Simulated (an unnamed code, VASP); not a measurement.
## WS2 (Tungstenite) in two plane-wave programs

One calculation is typed for both programs; each brings its own data sets. How far apart do they land? The cell is taken from a series of runs on this material, whose earlier steps may have relaxed, scaled, displaced or heated it; both programs get it as it stands.

Main program and level: unnamed code; plane waves, with VASP 6.6.1 beside it; r2SCAN, spin-orbit coupling.

## Step 1: Set-up

The structure is hexagonal, space group P6_3/mmc (No. 194). Conventional cell: a = 3.180 Å, b = 3.180 Å, c = 12.500 Å, α = 90.00°, β = 90.00°, γ = 120.00°. Nearest to W lie 6 S at 2.41 Å. Nearest to S lie 3 W at 2.41 Å. Farther neighbours and most contacts between anions are not listed.

Coordinates:

```cif
data_structure
_symmetry_space_group_name_H-M 'P 1'
_symmetry_Int_Tables_number 1
_cell_length_a 3.1800
_cell_length_b 3.1800
_cell_length_c 12.5000
_cell_angle_alpha 90.000
_cell_angle_beta 90.000
_cell_angle_gamma 120.000
_cell_volume 109.47
loop_
_atom_site_label
_atom_site_type_symbol
_atom_site_fract_x
_atom_site_fract_y
_atom_site_fract_z
_atom_site_occupancy
W1 W 0.33333 0.66667 0.25000 1
W2 W 0.66667 0.33333 0.75000 1
S3 S 0.33333 0.66667 0.62500 1
S4 S 0.66667 0.33333 0.12500 1
S5 S 0.33333 0.66667 0.87500 1
S6 S 0.66667 0.33333 0.37500 1
```

## Step 2: VASP: single point, r2SCAN, spin-orbit coupling

A single point takes one fixed geometry, so differences don't come from the geometry; what else differs is listed under the comparison.

Lines of VASP's logs that name or quote its potential files are left out.

INCAR

```
SYSTEM = WS2
PREC = Accurate
ENCUT = 580
EDIFF = 1E-06
NELM = 200
ISMEAR = 0
SIGMA = 0.01
LREAL = .FALSE.
ALGO = Normal
METAGGA = R2SCAN
LASPH = .TRUE.
LNONCOLLINEAR = .TRUE.
MAGMOM = 0 0 0 0 0 0 0 0 0 0 0 0 0 0 0 0 0 0
NBANDS = 48
GGA_COMPAT = .FALSE.
LSORBIT = .TRUE.
LMAXMIX = 4
LORBIT = 11
LWAVE = .FALSE.
LCHARG = .FALSE.
ISIF = 2
EFERMI = MIDGAP
LMIXTAU = .TRUE.
KPAR = 2
```

POSCAR

```
WS2
1.0
    3.1800000000      0.0000000000      0.0000000000
   -1.5900000000      2.7539607840      0.0000000000
    0.0000000000      0.0000000000     12.5000000000
W S
2 4
Direct
    0.3333333334      0.6666666668      0.2500000000
    0.6666666668      0.3333333334      0.7500000000
    0.3333333334      0.6666666668      0.6250000000
    0.6666666668      0.3333333334      0.1250000000
    0.3333333334      0.6666666668      0.8750000000
    0.6666666668      0.3333333334      0.3750000000
```

KPOINTS

```
Automatic mesh
0
Gamma
12 12 2
0 0 0
```

PAW data sets: W and S (PBE family, release 64).

Started as:

```bash
> mpirun -np 2 vasp_ncl
```

Numbers of over 12 decimals in the logs are rounded to 6 here.

Log:

```text
[banner, memory and clock lines left out]
running    2 mpi-ranks, on    1 nodes
 distrk:  each k-point on    1 cores,    2 groups
 distr:  one band on    1 cores,    1 groups

 POSCAR found type information on POSCAR W S
 POSCAR found :  2 types and       6 ions
|                                                                             |
|               ----> ADVICE to this user running VASP <----                  |
|                                                                             |
|     You enforced a specific xc type in the INCAR file but a different       |
|     [... a line on the potential file left out ...]
|     I HOPE YOU KNOW WHAT YOU ARE DOING!                                     |
|                                                                             |

 LDA part: xc-table for (None), standard interpolation
 POSCAR, INCAR and KPOINTS ok, starting setup
 FFT: planning ... GRIDC
 FFT: planning ... GRID_SOFT
 FFT: planning ... GRID
 WAVECAR not read
 entering main loop
       N       E                     dE             d eps       ncg     rms          rms(c)
DAV:   1     0.118038169829E+03    0.11804E+03   -0.17616E+04  3648   0.150E+03
DAV:   2    -0.126852523110E+03   -0.24489E+03   -0.23367E+03  4744   0.314E+02
DAV:   3    -0.146824294364E+03   -0.19972E+02   -0.19701E+02  4672   0.859E+01
DAV:   4    -0.147436565209E+03   -0.61227E+00   -0.60924E+00  5248   0.159E+01
DAV:   5    -0.147448939927E+03   -0.12375E-01   -0.12353E-01  4752   0.219E+00    0.366E+01
DAV:   6    -0.140638365956E+03    0.68106E+01   -0.11352E+01  5120   0.177E+01    0.200E+01
DAV:   7    -0.141051094773E+03   -0.41273E+00   -0.40457E+00  4752   0.131E+01    0.103E+01
DAV:   8    -0.141166096991E+03   -0.11500E+00   -0.64000E-01  4896   0.559E+00    0.933E-01
DAV:   9    -0.140622716512E+03    0.54338E+00   -0.19237E-01  4560   0.302E+00    0.651E-01
DAV:  10    -0.140276895496E+03    0.34582E+00   -0.14243E-01  4112   0.305E+00    0.548E-01
DAV:  11    -0.140333001758E+03   -0.56106E-01   -0.41188E-02  4352   0.189E+00    0.565E-01
DAV:  12    -0.140630440717E+03   -0.29744E+00   -0.10833E-01  3920   0.274E+00    0.232E-01
DAV:  13    -0.140638027553E+03   -0.75868E-02   -0.11453E-02  4488   0.101E+00    0.219E-01
DAV:  14    -0.140643849078E+03   -0.58215E-02   -0.46185E-03  4264   0.609E-01    0.653E-02
DAV:  15    -0.140644363151E+03   -0.51407E-03   -0.20391E-03  4224   0.437E-01    0.496E-02
DAV:  16    -0.140644830936E+03   -0.46779E-03   -0.32884E-04  4376   0.161E-01    0.290E-02
DAV:  17    -0.140644759275E+03    0.71661E-04   -0.15929E-04  4328   0.973E-02    0.204E-02
DAV:  18    -0.140644863818E+03   -0.10454E-03   -0.53334E-05  4232   0.553E-02    0.182E-02
DAV:  19    -0.140644860192E+03    0.36259E-05   -0.96487E-06  4808   0.190E-02    0.191E-02
DAV:  20    -0.140644867513E+03   -0.73213E-05   -0.56980E-06  4184   0.192E-02    0.942E-03
DAV:  21    -0.140644868267E+03   -0.75406E-06   -0.11161E-06  2600   0.781E-03
   1 F= -.14064487E+03 E0= -.14064487E+03  d E =0.000000E+00  mag=     0.0000     0.0000    -0.0000
```

Parts of OUTCAR (step 2):

```text
ion  position               nearest neighbor table
   1  0.333  0.667  0.250-   4 2.41   6 2.41   4 2.41   6 2.41   4 2.41   6 2.41
   2  0.667  0.333  0.750-   3 2.41   5 2.41   3 2.41   5 2.41   3 2.41   5 2.41
   3  0.333  0.667  0.625-   2 2.41   2 2.41   2 2.41
   4  0.667  0.333  0.125-   1 2.41   1 2.41   1 2.41
   5  0.333  0.667  0.875-   2 2.41   2 2.41   2 2.41
   6  0.667  0.333  0.375-   1 2.41   1 2.41   1 2.41

  LATTYP: Found a hexagonal cell.
 ALAT       =     3.1800000000
 C/A-ratio  =     3.9308176101

 Subroutine GETGRP returns: Found 24 space group operations
 (whereof 12 operations were pure point group operations)

The static configuration has the point symmetry D_3d.
 The point group associated with its full space group is D_6h.

 Found     38 irreducible k-points:

   k-points           NKPTS =     38   k-points in BZ     NKDIM =     38   number of bands    NBANDS=     48

   dimension x,y,z NGX =    28 NGY =   28 NGZ =   98
   dimension x,y,z NGXF=    56 NGYF=   56 NGZF=  196

   ENCUT  =  580.0 eV  42.63 Ry    6.53 a.u.   6.24  6.24 24.55*2*pi/ulx,y,z

   NELECT =      36.0000    total number of electrons

 k-points in reciprocal lattice and weights: Automatic mesh
   0.00000000  0.00000000  0.00000000       0.003
   0.08333333  0.00000000  0.00000000       0.021
   0.16666667  0.00000000  0.00000000       0.021
   0.25000000  0.00000000  0.00000000       0.021
   0.33333333  0.00000000  0.00000000       0.021
   0.41666667  0.00000000  0.00000000       0.021
   0.50000000  0.00000000  0.00000000       0.010
   0.08333333  0.08333333  0.00000000       0.021
   0.16666667  0.08333333  0.00000000       0.042
[...]
0.33333333  0.25000000  0.50000000       0.042
   0.33333333  0.33333333  0.50000000       0.007

 average (electrostatic) potential at core
       1 -46.0213       2 -46.0213       3 -89.1104       4 -89.1104       5 -89.1104
       6 -89.1104

 E-fermi :   6.4749

 k-point     1 :       0.0000    0.0000    0.0000
  band No.  band energies     occupation
    ...
     32       4.2331      1.00000
     33       4.8216      1.00000
     34       4.8216      1.00000
     35       5.9147      1.00000
     36       5.9147      1.00000
     37       8.2114      0.00000
     38       8.2114      0.00000
     39       8.2274      0.00000
     40       8.2274      0.00000
     41       8.2486      0.00000
    ...

 k-point     2 :       0.0833    0.0000    0.0000
  band No.  band energies     occupation
    ...
     32       4.4028      1.00000
     33       4.8161      1.00000
     34       4.8161      1.00000
     35       5.6922      1.00000
     36       5.6922      1.00000
     37       8.0815      0.00000
     38       8.0815      0.00000
     39       8.1191      0.00000
     40       8.1191      0.00000
     41       8.2880      0.00000
    ...

 k-point     3 :       0.1667    0.0000    0.0000
  band No.  band energies     occupation
    ...
     32       4.3155      1.00000
     33       4.7098      1.00000
     34       4.7098      1.00000
     35       5.0860      1.00000
     36       5.0860      1.00000
     37       7.5811      0.00000
     38       7.5811      0.00000
     39       7.9773      0.00000
     40       7.9773      0.00000
     41       8.1003      0.00000
    ...

  Total       -0.4543934     -0.4543934     -0.0946724      0.0000000     -0.0000000     -0.0000000
  in kB       -6.6503989     -6.6503989     -1.3856042      0.0000000     -0.0000000     -0.0000000
  external PRESSURE =      -4.8954673 kB  Pullay stress =       0.0000000 kB

  energy-cutoff  :      580.00
  volume of cell :      109.47
      direct lattice vectors                 reciprocal lattice vectors
     3.180000000  0.000000000  0.000000000     0.314465409  0.181556688  0.000000000
    -1.590000000  2.753960784  0.000000000     0.000000000  0.363113377  0.000000000
     0.000000000  0.000000000 12.500000000     0.000000000  0.000000000  0.080000000

 POSITION                                       TOTAL-FORCE (eV/Angst)
 -----------------------------------------------------------------------------------
      0.00000      1.83597      3.12500        -0.000000      0.000000      0.000000
      1.59000      0.91799      9.37500         0.000000     -0.000000      0.000000
      0.00000      1.83597      7.81250        -0.000000      0.000000      0.174450
      1.59000      0.91799      1.56250         0.000000      0.000000      0.174450
      0.00000      1.83597     10.93750        -0.000000     -0.000000     -0.174450
      1.59000      0.91799      4.68750         0.000000     -0.000000     -0.174450
 -----------------------------------------------------------------------------------
    total drift:                               -0.000000     -0.000000     -0.000000

  FREE ENERGIE OF THE ION-ELECTRON SYSTEM (eV)
  ---------------------------------------------------
  free  energy   TOTEN  =      -140.6448682674 eV

  energy  without entropy=     -140.6448682674  energy(sigma->0) =     -140.64486827

 Spin-Orbit-Coupling matrix elements
 Ion:    1  E_soc:     -0.3080039
 Ion:    2  E_soc:     -0.3080039
 Ion:    3  E_soc:     -0.0028859
 Ion:    4  E_soc:     -0.0028859
 Ion:    5  E_soc:     -0.0028859
 Ion:    6  E_soc:     -0.0028859

 total charge
# of ion       s       p       d       tot
------------------------------------------
    1        0.542   0.718   4.234   5.494
    2        0.542   0.718   4.234   5.494
    3        1.352   2.382   0.000   3.734
    4        1.352   2.382   0.000   3.734
    5        1.352   2.382   0.000   3.734
    6        1.352   2.382   0.000   3.734
--------------------------------------------------
tot          6.489  10.965   8.468  25.922

 magnetization (x)
# of ion       s       p       d       tot
------------------------------------------
    1        0.000   0.000   0.000   0.000
    2       -0.000  -0.000   0.000  -0.000
    3        0.000  -0.000   0.000  -0.000
    4        0.000   0.000   0.000   0.000
    5       -0.000   0.000   0.000   0.000
    6        0.000  -0.000   0.000  -0.000
--------------------------------------------------
tot          0.000   0.000   0.000   0.000

 magnetization (y)
# of ion       s       p       d       tot
------------------------------------------
    1        0.000  -0.000   0.000   0.000
    2       -0.000  -0.000   0.000   0.000
    3        0.000  -0.000   0.000  -0.000
    4        0.000  -0.000   0.000  -0.000
    5        0.000  -0.000   0.000  -0.000
    6        0.000  -0.000   0.000  -0.000
--------------------------------------------------
tot          0.000  -0.000   0.000  -0.000

 magnetization (z)
# of ion       s       p       d       tot
------------------------------------------
    1        0.000   0.000   0.000   0.000
    2        0.000   0.000   0.000   0.000
    3        0.000   0.000   0.000   0.000
    4        0.000   0.000   0.000   0.000
    5        0.000   0.000   0.000   0.000
    6        0.000   0.000   0.000   0.000
--------------------------------------------------
tot          0.000   0.000   0.000   0.000

[... 3 further parts left out ...]
```

This run has no spin polarisation, so a moment on W, if there is one, isn't seen. The data set W keeps the semicore shell frozen, which is cheaper and a little less accurate.

[end of part 1 of 2]

[Lines on the potential files, build, host, timing and source positions are cut from VASP's logs without a mark.]

[Logs are printed without paths, hosts, clocks, repeated set-up lines and the standing remarks that a program may print on its own settings, such as how far it seeks lower states.]

[Hosts, paths, dates, database ids (printed as entryN), source tags and the programs' standing remarks are cut or masked in the printed files.]

[VASP runs that did not converge can be left out without a line of their own.]
